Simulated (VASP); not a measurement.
# SrMn2As2 (series) (P-3m1) in VASP: a series of runs

The runs below take SrMn2As2 (series) through single point, with PBEsol.

Everything below comes from runs of VASP 6.6.1. Logs are shortened: lines on timing, memory, paths and dates and some standing lists are left out, and cuts for length are marked.

## 1. The cell of the first run

The structure is trigonal, space group P-3m1 (No. 164). Conventional cell: a = 4.076 Å, b = 4.076 Å, c = 7.351 Å, α = 90.00°, β = 90.00°, γ = 120.00°. Within 4.1 Å of Sr (site symmetry -3m) lie 6 As at 3.14 Å and 6 Mn at 3.70 Å and 6 Sr at 4.08 Å. Mn (site symmetry 3m) has 4 As at 2.43 to 2.48 Å and 3 Mn at 2.88 Å within 3.2 Å. Within 3.2 Å of As (site symmetry 3m) lie 4 Mn at 2.43 to 2.48 Å and 3 Sr at 3.14 Å.

## 2. Single point, PBEsol, collinear spin, antiferromagnetic start

INCAR

```
SYSTEM = SrMn2As2
ALGO = Normal ; EDIFF = 1E-6
ENCUT = 500 ; GGA = PS
GGA_COMPAT = .False. ; ISIF = 2
ISMEAR = 0 ; ISPIN = 2
LASPH = .True. ; LCHARG = .False.
LMAXMIX = 4 ; LORBIT = 11
LREAL = .False. ; LWAVE = .False.
MAGMOM = 0 3.62 -3.62 0 0 ; NBANDS = 35
NELM = 200 ; PREC = Accurate
SIGMA = 0.1
```

KPOINTS

```
k-points
0
Gamma
  3 3 2
  0 0 0
```

POSCAR

```
SrMn2As2
1.0
    4.0763099880      0.0000000000      0.0000000000
   -2.0381549940      3.5301880030      0.0000000000
    0.0000000000      0.0000000000      7.3514670000
Sr Mn As
1 2 2
Direct
    0.0000000000      0.0000000000      0.0000000000
    0.6666666700      0.3333333300      0.3876830000
    0.3333333300      0.6666666700      0.6123170000
    0.6666666700      0.3333333300      0.7179570000
    0.3333333300      0.6666666700      0.2820430000
```

Potentials or basis: VASP PAW PBE potentials, release 64 (Sr_sv, Mn_pv, As).

Launch:

```console
cat potpaw_PBE.64/Sr_sv/POTCAR potpaw_PBE.64/Mn_pv/POTCAR potpaw_PBE.64/As/POTCAR > POTCAR
mpirun -np 1 vasp_std > vasp.out
```

OUTCAR:

```text
SYSTEM = SrMn2As2
   EDIFF = 1E-6
   ENCUT = 500
   GGA = PS
   ISIF = 2
   ISMEAR = 0
   ISPIN = 2
   LASPH = .True.
   LORBIT = 11
   LREAL = .False.
   NELM = 200
   PREC = Accurate

 ion  position               nearest neighbor table
   1  0.000  0.000  0.000-   4 3.14   5 3.14   5 3.14   4 3.14   4 3.14   5 3.14   2 3.70   3 3.70
                             3 3.70   2 3.70   3 3.70   2 3.70
   2  0.667  0.333  0.388-   4 2.43   5 2.48   5 2.48   5 2.48   3 2.88   3 2.88   3 2.88   1 3.70
                             1 3.70   1 3.70
   3  0.333  0.667  0.612-   5 2.43   4 2.48   4 2.48   4 2.48   2 2.88   2 2.88   2 2.88   1 3.70
                             1 3.70   1 3.70
   4  0.667  0.333  0.718-   2 2.43   3 2.48   3 2.48   3 2.48   1 3.14   1 3.14   1 3.14
   5  0.333  0.667  0.282-   3 2.43   2 2.48   2 2.48   2 2.48   1 3.14   1 3.14   1 3.14

  LATTYP: Found a hexagonal cell.
 ALAT       =     4.0763099880
 C/A-ratio  =     1.8034612239

  Lattice vectors:

 A1 = (   4.0763099880,   0.0000000000,   0.0000000000)
 A2 = (  -2.0381549940,   3.5301880030,   0.0000000000)
 A3 = (   0.0000000000,   0.0000000000,   7.3514670000)

Analysis of symmetry for initial positions (statically):
=====================================================================
 Subroutine PRICEL returns:
 Original cell was already a primitive cell.

 Routine SETGRP: Setting up the symmetry group for a
 hexagonal supercell.

 Subroutine GETGRP returns: Found 12 space group operations
 (whereof 12 operations were pure point group operations)
 out of a pool of 24 trial point group operations.

The static configuration has the point symmetry D_3d.

Analysis of symmetry for dynamics (positions and initial velocities):
=====================================================================
 Subroutine PRICEL returns:
 Original cell was already a primitive cell.

 Routine SETGRP: Setting up the symmetry group for a
 hexagonal supercell.

 Subroutine GETGRP returns: Found 12 space group operations
 (whereof 12 operations were pure point group operations)
 out of a pool of 24 trial point group operations.

The dynamic configuration has the point symmetry D_3d.

Analysis of structural, dynamic, and magnetic symmetry:
=====================================================================
 Subroutine PRICEL returns:
 Original cell was already a primitive cell.

 Routine SETGRP: Setting up the symmetry group for a
 hexagonal supercell.

 Subroutine GETGRP returns: Found 12 space group operations
 (whereof 12 operations were pure point group operations)
 out of a pool of 24 trial point group operations.

The overall configuration has the point symmetry D_3d.

 Subroutine INISYM returns: Found 12 space group operations
 (whereof 12 operations are pure point group operations),
 and found     1 'primitive' translations

----------------------------------------------------------------------------------------

                                     Primitive cell

  volume of cell :     105.7886

  direct lattice vectors                    reciprocal lattice vectors
     4.076309988  0.000000000  0.000000000     0.245319910  0.141635516  0.000000000
    -2.038154994  3.530188003  0.000000000     0.000000000  0.283271032  0.000000000
     0.000000000  0.000000000  7.351467000     0.000000000  0.000000000  0.136027272

  length of vectors
     4.076309988  4.076309988  7.351467000     0.283271032  0.283271032  0.136027272

  position of ions in fractional coordinates (direct lattice)
     0.000000000  0.000000000  0.000000000
     0.666666670  0.333333330  0.387683000
     0.333333330  0.666666670  0.612317000
     0.666666670  0.333333330  0.717957000
     0.333333330  0.666666670  0.282043000

  ion indices of the primitive-cell ions
   primitive index   ion index
                 1           1
                 2           2
                 3           3
                 4           4
                 5           5

----------------------------------------------------------------------------------------

 KPOINTS: k-points
[... 25 lines left out ...]
  0.000000  0.000000  0.000000      1.000000
  0.333333 -0.000000  0.000000      6.000000
  0.333333  0.333333  0.000000      2.000000
  0.000000  0.000000  0.500000      1.000000
  0.333333 -0.000000  0.500000      6.000000
  0.333333  0.333333  0.500000      2.000000
   k-points           NKPTS =      6   k-points in BZ     NKDIM =      6   number of bands    NBANDS=     35
   number of dos      NEDOS =    301   number of ions     NIONS =      5
   total plane-waves  NPLWV =  48600
   dimension x,y,z NGX =    30 NGY =   30 NGZ =   54
   dimension x,y,z NGXF=    60 NGYF=   60 NGZF=  108
   ions per type =               1   2   2
   NGX,Y,Z   is equivalent  to a cutoff of  12.24, 12.24, 12.21 a.u.
   NGXF,Y,Z  is equivalent  to a cutoff of  24.47, 24.47, 24.42 a.u.
 SYSTEM =  SrMn2As2
   PREC   = accura    normal or accurate (medium, high low for compatibility)
   ISTART =      0    job   : 0-new  1-cont  2-samecut
   ICHARG =      2    charge: 1-file 2-atom 10-const
   ISPIN  =      2    spin polarized calculation?
   LNONCOLLINEAR =      F non collinear calculations
   LSORBIT =      F    spin-orbit coupling
   LASPH  =      T    aspherical Exc in radial PAW
   ENCUT  =  500.0 eV  36.75 Ry    6.06 a.u.   7.43  7.43 13.40*2*pi/ulx,y,z
   NELM   =    200;   NELMIN=  2; NELMDL= -5     # of ELM steps
   EDIFF  = 0.1E-05   stopping-criterion for ELM
   LREAL  =      F    real-space projection
   EDIFFG = 0.1E-04   stopping-criterion for IOM
   NSW    =      0    number of steps for IOM
   IBRION =     -1    ionic relax: 0-MD 1-quasi-New 2-CG
   NFREE  =      0    steps in history (QN), initial steepest desc. (CG)
   ISIF   =      2    stress and relaxation
   ISYM   =      2    0-nonsym 1-usesym 2-fastsym
   POTIM  = 0.5000    time-step for ionic-motion
   TEBEG  =    0.0;   TEEND  =   0.0 temperature during run
   PSTRESS=    0.0 pullay stress
   NELECT =      46.0000    total number of electrons
   NUPDOWN=      -1.0000    fix difference up-down
   EMIN   =  10.00;   EMAX   =-10.00  energy-range for DOS
   EFERMI =   0.00;   METHOD = LEGACY
   ISMEAR =     0;   SIGMA  =   0.10  broadening in eV -4-tet -1-fermi 0-gaus
   EFERMI_NEDOS =   21; number of points for ismear=-14 and -15
   IALGO  =     38    algorithm
   IMIX   =      4    mixing-type and parameters
     AMIX     =   0.40;   BMIX     =  1.00
     AMIX_MAG =   1.60;   BMIX_MAG =  1.00
  volume/ion in A,a.u.               =      21.16       142.78
  Fermi-wavevector in a.u.,A,eV,Ry     =   1.240265  2.343761 20.929255  1.538257
  Thomas-Fermi vector in A             =   2.374713
   LORBIT       =     11    0 simple, 1 ext, 2 COOP (PROOUT), +10 PAW based schemes
   GGA     = PS    functional components
   LHFCALC =     F    Hartree Fock is set to
   AEXX    =    0.0000 exact exchange contribution
   IVDW    =     0    specifies the selected vdW correction
   LEPSILON=     F    determine dielectric tensor
   LRPA    =     F    only Hartree local field effects (RPA)
 spin polarized calculation
 Gauss-broadening in eV      SIGMA  =   0.10
  energy-cutoff  :      500.00
  volume of cell :      105.79
 maximum number of plane-waves:      2697
 NGX is ok and might be reduce to    30
   NGX = 15   NGY = 15   NGZ = 27

 number of electron      46.0000036 magnetization       0.0000000

 number of electron      46.0000036 magnetization      -0.0000000

 Free energy of the ion-electron system (eV)
  ---------------------------------------------------
  ext. energy  EPLUGINS =         0.00000000
  ---------------------------------------------------
  free energy    TOTEN  =       -33.95022075 eV

  energy without entropy =      -33.93299459  energy(sigma->0) =      -33.94160767

 E-fermi :   4.9834     XC(G=0): -10.2926

 val. band max:        4.9530363112   @ k =   0.3333  -0.0000   0.0000
 cond. band min:       5.1938294951   @ k =   0.0000   0.0000   0.5000
 fundamental gap:      0.2407931838
 Fermi energy:         4.9833976638

 spin component 1

 k-point     1 :       0.0000    0.0000    0.0000
  band No.  band energies     occupation
      1     -44.7448      1.00000
      2     -44.7448      1.00000
      3     -44.5107      1.00000
      4     -41.2088      1.00000
      5     -41.2088      1.00000
      6     -41.1824      1.00000
[... 217 lines left out ...]
     34      11.3915      0.00000
     35      11.5624      0.00000
 Fermi energy:         4.9833976638

 spin component 2

 k-point     1 :       0.0000    0.0000    0.0000
  band No.  band energies     occupation
      1     -44.7448      1.00000
      2     -44.7448      1.00000
      3     -44.5107      1.00000
      4     -41.2088      1.00000
      5     -41.2088      1.00000
      6     -41.1824      1.00000
[... 217 lines left out ...]
     34      11.3901      0.00000
     35      11.5615      0.00000

------------------------ aborting loop because EDIFF is reached ----------------------------------------

  FORCE on cell =-STRESS in cart. coord.  units (eV):
  Direction    XX          YY          ZZ          XY          YZ          ZX
  --------------------------------------------------------------------------------------
  -------------------------------------------------------------------------------------
  Total       -0.1843181     -0.1843181     -2.0775671     -0.0000000      0.0000000     -0.0000000
  in kB       -2.7915122     -2.7915122    -31.4649173     -0.0000000      0.0000000     -0.0000000
  external PRESSURE =     -12.3493139 kB  Pullay stress =       0.0000000 kB

 VOLUME and BASIS-vectors are now :
 -----------------------------------------------------------------------------
  energy-cutoff  :      500.00
  volume of cell :      105.79
      direct lattice vectors                 reciprocal lattice vectors
     4.076309988  0.000000000  0.000000000     0.245319910  0.141635516  0.000000000
    -2.038154994  3.530188003  0.000000000     0.000000000  0.283271032  0.000000000
     0.000000000  0.000000000  7.351467000     0.000000000  0.000000000  0.136027272

 POSITION                                       TOTAL-FORCE (eV/Angst)
 -----------------------------------------------------------------------------------
      0.00000      0.00000      0.00000        -0.000000      0.000000      0.000000
      2.03816      1.17673      2.85004        -0.000000     -0.000000      0.187672
     -0.00000      2.35346      4.50143         0.000000      0.000000     -0.187672
      2.03816      1.17673      5.27804        -0.000000      0.000000     -0.100031
     -0.00000      2.35346      2.07343         0.000000     -0.000000      0.100031
 -----------------------------------------------------------------------------------
    total drift:                               -0.000000      0.000000     -0.000000

  FREE ENERGIE OF THE ION-ELECTRON SYSTEM (eV)
  ---------------------------------------------------
  free  energy   TOTEN  =       -33.9502207492 eV

  energy  without entropy=      -33.9329945875  energy(sigma->0) =      -33.94160767

 total charge

# of ion       s       p       d       tot
------------------------------------------
    1        2.012   5.748   0.255   8.015
    2        0.292   6.262   5.042  11.596
    3        0.292   6.262   5.042  11.596
    4        1.200   1.636   0.042   2.878
    5        1.200   1.636   0.042   2.878
--------------------------------------------------
tot          4.997  21.544  10.422  36.963

 magnetization (x)

# of ion       s       p       d       tot
------------------------------------------
    1        0.000   0.000   0.000   0.000
    2        0.037   0.051   3.253   3.341
    3       -0.037  -0.051  -3.253  -3.341
    4        0.002   0.035  -0.009   0.028
    5       -0.002  -0.035   0.009  -0.028
--------------------------------------------------
tot          0.000   0.000   0.000   0.000
```

Wall time 2.4 min (1 thread of Intel Xeon 8259CL, shared host); peak memory 0.26 GiB.

What came out:

```
Free energy                                           : -33.9502 eV
Pressure                                              : -1.2 GPa
Largest force                                         : 0.188 eV/Å
Band gap on the k mesh                                : zero (filled and empty bands overlap)
Net moment                                            : 0.00 μB per cell
Site moments                                          : Sr +0.00; Mn +3.34, -3.34; As +0.03, -0.03 μB
Valence electrons inside the program's atomic spheres : Sr 8.02; Mn 11.60; As 2.88
```

Forces on the atoms (eV/Å):
```
Sr   0.000  0.000  0.000
Mn   0.000  0.000  0.188
Mn   0.000  0.000 -0.188
As   0.000  0.000 -0.100
As   0.000  0.000  0.100
```

Stress tensor (GPa, compression positive):
```
-0.28  0.00  0.00
 0.00 -0.28  0.00
 0.00  0.00 -3.15
```

Levels at points of the mesh, in eV from the Fermi level:
Spin up:
```csv
k point,band 21,band 22,band 23,band 24,band 25,band 26
"(0.00, 0.00, 0.00)",-0.56,0.34,0.34,1.19,1.19,1.27
"(0.00, 0.00, 0.50)",-1.12,0.21,0.21,0.97,1.25,1.25
```
Spin down:
| k point | band 21 | band 22 | band 23 | band 24 | band 25 | band 26 |
| --- | --- | --- | --- | --- | --- | --- |
| (0.00, 0.00, 0.00) | -0.56 | 0.34 | 0.34 | 1.19 | 1.19 | 1.27 |
| (0.00, 0.00, 0.50) | -1.12 | 0.21 | 0.21 | 0.97 | 1.25 | 1.25 |

Caveat: the k points lie up to 0.59 Å⁻¹ apart; the PAW data sets were made with another functional, which shifts forces and pressure a little.

## 3. Single point, PBEsol, collinear spin, antiferromagnetic start

INCAR

```
ALGO = Normal
EDIFF = 1E-6
ENCUT = 500
GGA = PS
GGA_COMPAT = False
ISIF = 2
ISMEAR = 0
ISPIN = 2
LASPH = True
LCHARG = False
LMAXMIX = 4
LORBIT = 11
LREAL = False
LWAVE = False
MAGMOM = 0 3.5 -3.5 0 0
NBANDS = 35
NELM = 200
PREC = Accurate
SIGMA = 0.1
```

KPOINTS

```
k-points
0
Gamma
  6 6 4
```

POSCAR is that of step 2.

Potentials or basis: VASP PAW PBE potentials, release 64 (Sr_sv, Mn_pv, As).

Launch:

```console
cat potpaw_PBE.64/Sr_sv/POTCAR potpaw_PBE.64/Mn_pv/POTCAR potpaw_PBE.64/As/POTCAR > POTCAR
mpirun -np 1 vasp_std > vasp.out
```

It took 6.8 min on 1 thread of Intel Xeon 8259CL, shared host; peak memory 0.33 GiB.

The run converged. Its results:

```
Free energy                                           : -33.9609 eV
Pressure                                              : -0.2 GPa
Largest force                                         : 0.359 eV/Å
Band gap on the k mesh                                : zero (filled and empty bands overlap)
Net moment                                            : 0.00 μB per cell
Site moments                                          : Sr +0.00; Mn +3.42, -3.42; As +0.02, -0.02 μB
Valence electrons inside the program's atomic spheres : Sr 8.01; Mn 11.59; As 2.88
```

Forces in eV/Å, atoms in the order of the input:
```
Sr   0.000  0.000  0.000
Mn   0.000  0.000  0.359
Mn   0.000  0.000 -0.359
As   0.000  0.000  0.006
As   0.000  0.000 -0.006
```

Stress tensor (GPa, compression positive):
```
 1.31  0.00  0.00
 0.00  1.31  0.00
 0.00  0.00 -3.12
```

Levels at points of the mesh, in eV from the Fermi level:
Spin up:
```csv
k point,band 21,band 22,band 23,band 24,band 25,band 26
"(0.00, 0.00, 0.00)",-0.63,0.28,0.28,1.14,1.14,1.19
"(0.50, 0.00, 0.00)",-1.93,-1.39,-1.17,-0.13,0.78,0.92
"(0.00, 0.00, 0.50)",-1.21,0.15,0.15,0.91,1.18,1.18
"(0.50, 0.00, 0.50)",-2.12,-1.22,-1.05,0.42,0.57,0.91
```
Spin down:
```tsv
k point	band 19	band 20	band 21	band 22	band 23	band 24	band 25	band 26	band 27	band 28
(0.00, 0.00, 0.00)	-1.84	-1.84	-0.63	0.28	0.28	1.14	1.14	1.19	2.13	2.71
(0.50, 0.00, 0.00)	-2.29	-2.10	-1.93	-1.39	-1.17	-0.13	0.78	0.92	0.97	1.79
(0.00, 0.00, 0.50)	-1.75	-1.75	-1.21	0.15	0.15	0.91	1.18	1.18	2.39	2.39
(0.50, 0.00, 0.50)	-2.17	-2.13	-2.12	-1.22	-1.05	0.42	0.57	0.91	1.09	2.13
```

Caveat: the PAW data sets were made with another functional, which shifts forces and pressure a little.

## 4. Single point, PBEsol, collinear spin, antiferromagnetic start

INCAR

```
SYSTEM = SrMn2As2
PREC = Accurate
ENCUT = 500
EDIFF = 1E-6
ISMEAR = 0
SIGMA = 0.1
LREAL = .False.
LASPH = .True.
NELM = 200
ALGO = Normal
ISIF = 2
LWAVE = .False.
LCHARG = .True.
ISPIN = 2
MAGMOM = 0 3.62 -3.62 0 0
LORBIT = 11
LMAXMIX = 4
GGA = PS
LELF = .True.
LVHAR = .True.
NBANDS = 35
GGA_COMPAT = .False.
```

KPOINTS

```
Automatic mesh
0
Gamma
  6 6 4
  0 0 0
```

POSCAR is that of step 3.

Launch:

```console
cat potpaw_PBE.64/Sr_sv/POTCAR potpaw_PBE.64/Mn_pv/POTCAR potpaw_PBE.64/As/POTCAR > POTCAR
mpirun -np 1 vasp_std > vasp.out
```

It took 7.2 min on 1 thread of Intel Xeon 8259CL, shared host; peak memory 0.33 GiB.

The run converged. Its results:

| Property | Result |
| --- | --- |
| Free energy | -33.9609 eV |
| Pressure | -0.2 GPa |
| Largest force | 0.359 eV/Å |
| Band gap on the k mesh | zero (filled and empty bands overlap) |
| Net moment | 0.00 μB per cell |
| Site moments | Sr +0.00; Mn +3.42, -3.42; As +0.02, -0.02 μB |
| Valence electrons inside the program's atomic spheres | Sr 8.01; Mn 11.59; As 2.88 |

Forces on the atoms (eV/Å):
```
Sr   0.000  0.000  0.000
Mn   0.000  0.000  0.359
Mn   0.000  0.000 -0.359
As   0.000  0.000  0.006
As   0.000  0.000 -0.006
```

Stress tensor (GPa, compression positive):
```
 1.31  0.00  0.00
 0.00  1.31  0.00
 0.00  0.00 -3.12
```

Levels at points of the mesh, in eV from the Fermi level:
Spin up:
| k point | band 19 | band 20 | band 21 | band 22 | band 23 | band 24 | band 25 | band 26 | band 27 | band 28 |
| --- | --- | --- | --- | --- | --- | --- | --- | --- | --- | --- |
| (0.00, 0.00, 0.00) | -1.84 | -1.84 | -0.63 | 0.28 | 0.28 | 1.14 | 1.14 | 1.19 | 2.13 | 2.71 |
| (0.50, 0.00, 0.00) | -2.29 | -2.10 | -1.93 | -1.39 | -1.17 | -0.13 | 0.78 | 0.92 | 0.97 | 1.79 |
| (0.00, 0.00, 0.50) | -1.75 | -1.75 | -1.21 | 0.15 | 0.15 | 0.91 | 1.18 | 1.18 | 2.39 | 2.39 |
| (0.50, 0.00, 0.50) | -2.17 | -2.13 | -2.12 | -1.22 | -1.05 | 0.42 | 0.57 | 0.91 | 1.09 | 2.13 |
Spin down:
```
           k point  band 20  band 21  band 22  band 23  band 24  band 25  band 26  band 27
(0.00, 0.00, 0.00)    -1.84    -0.63     0.28     0.28     1.14     1.14     1.19     2.13
(0.50, 0.00, 0.00)    -2.10    -1.93    -1.39    -1.17    -0.13     0.78     0.92     0.97
(0.00, 0.00, 0.50)    -1.75    -1.21     0.15     0.15     0.91     1.18     1.18     2.39
(0.50, 0.00, 0.50)    -2.13    -2.12    -1.22    -1.05     0.42     0.57     0.91     1.09
```

Caveat: the PAW data sets were made with another functional, which shifts forces and pressure a little.
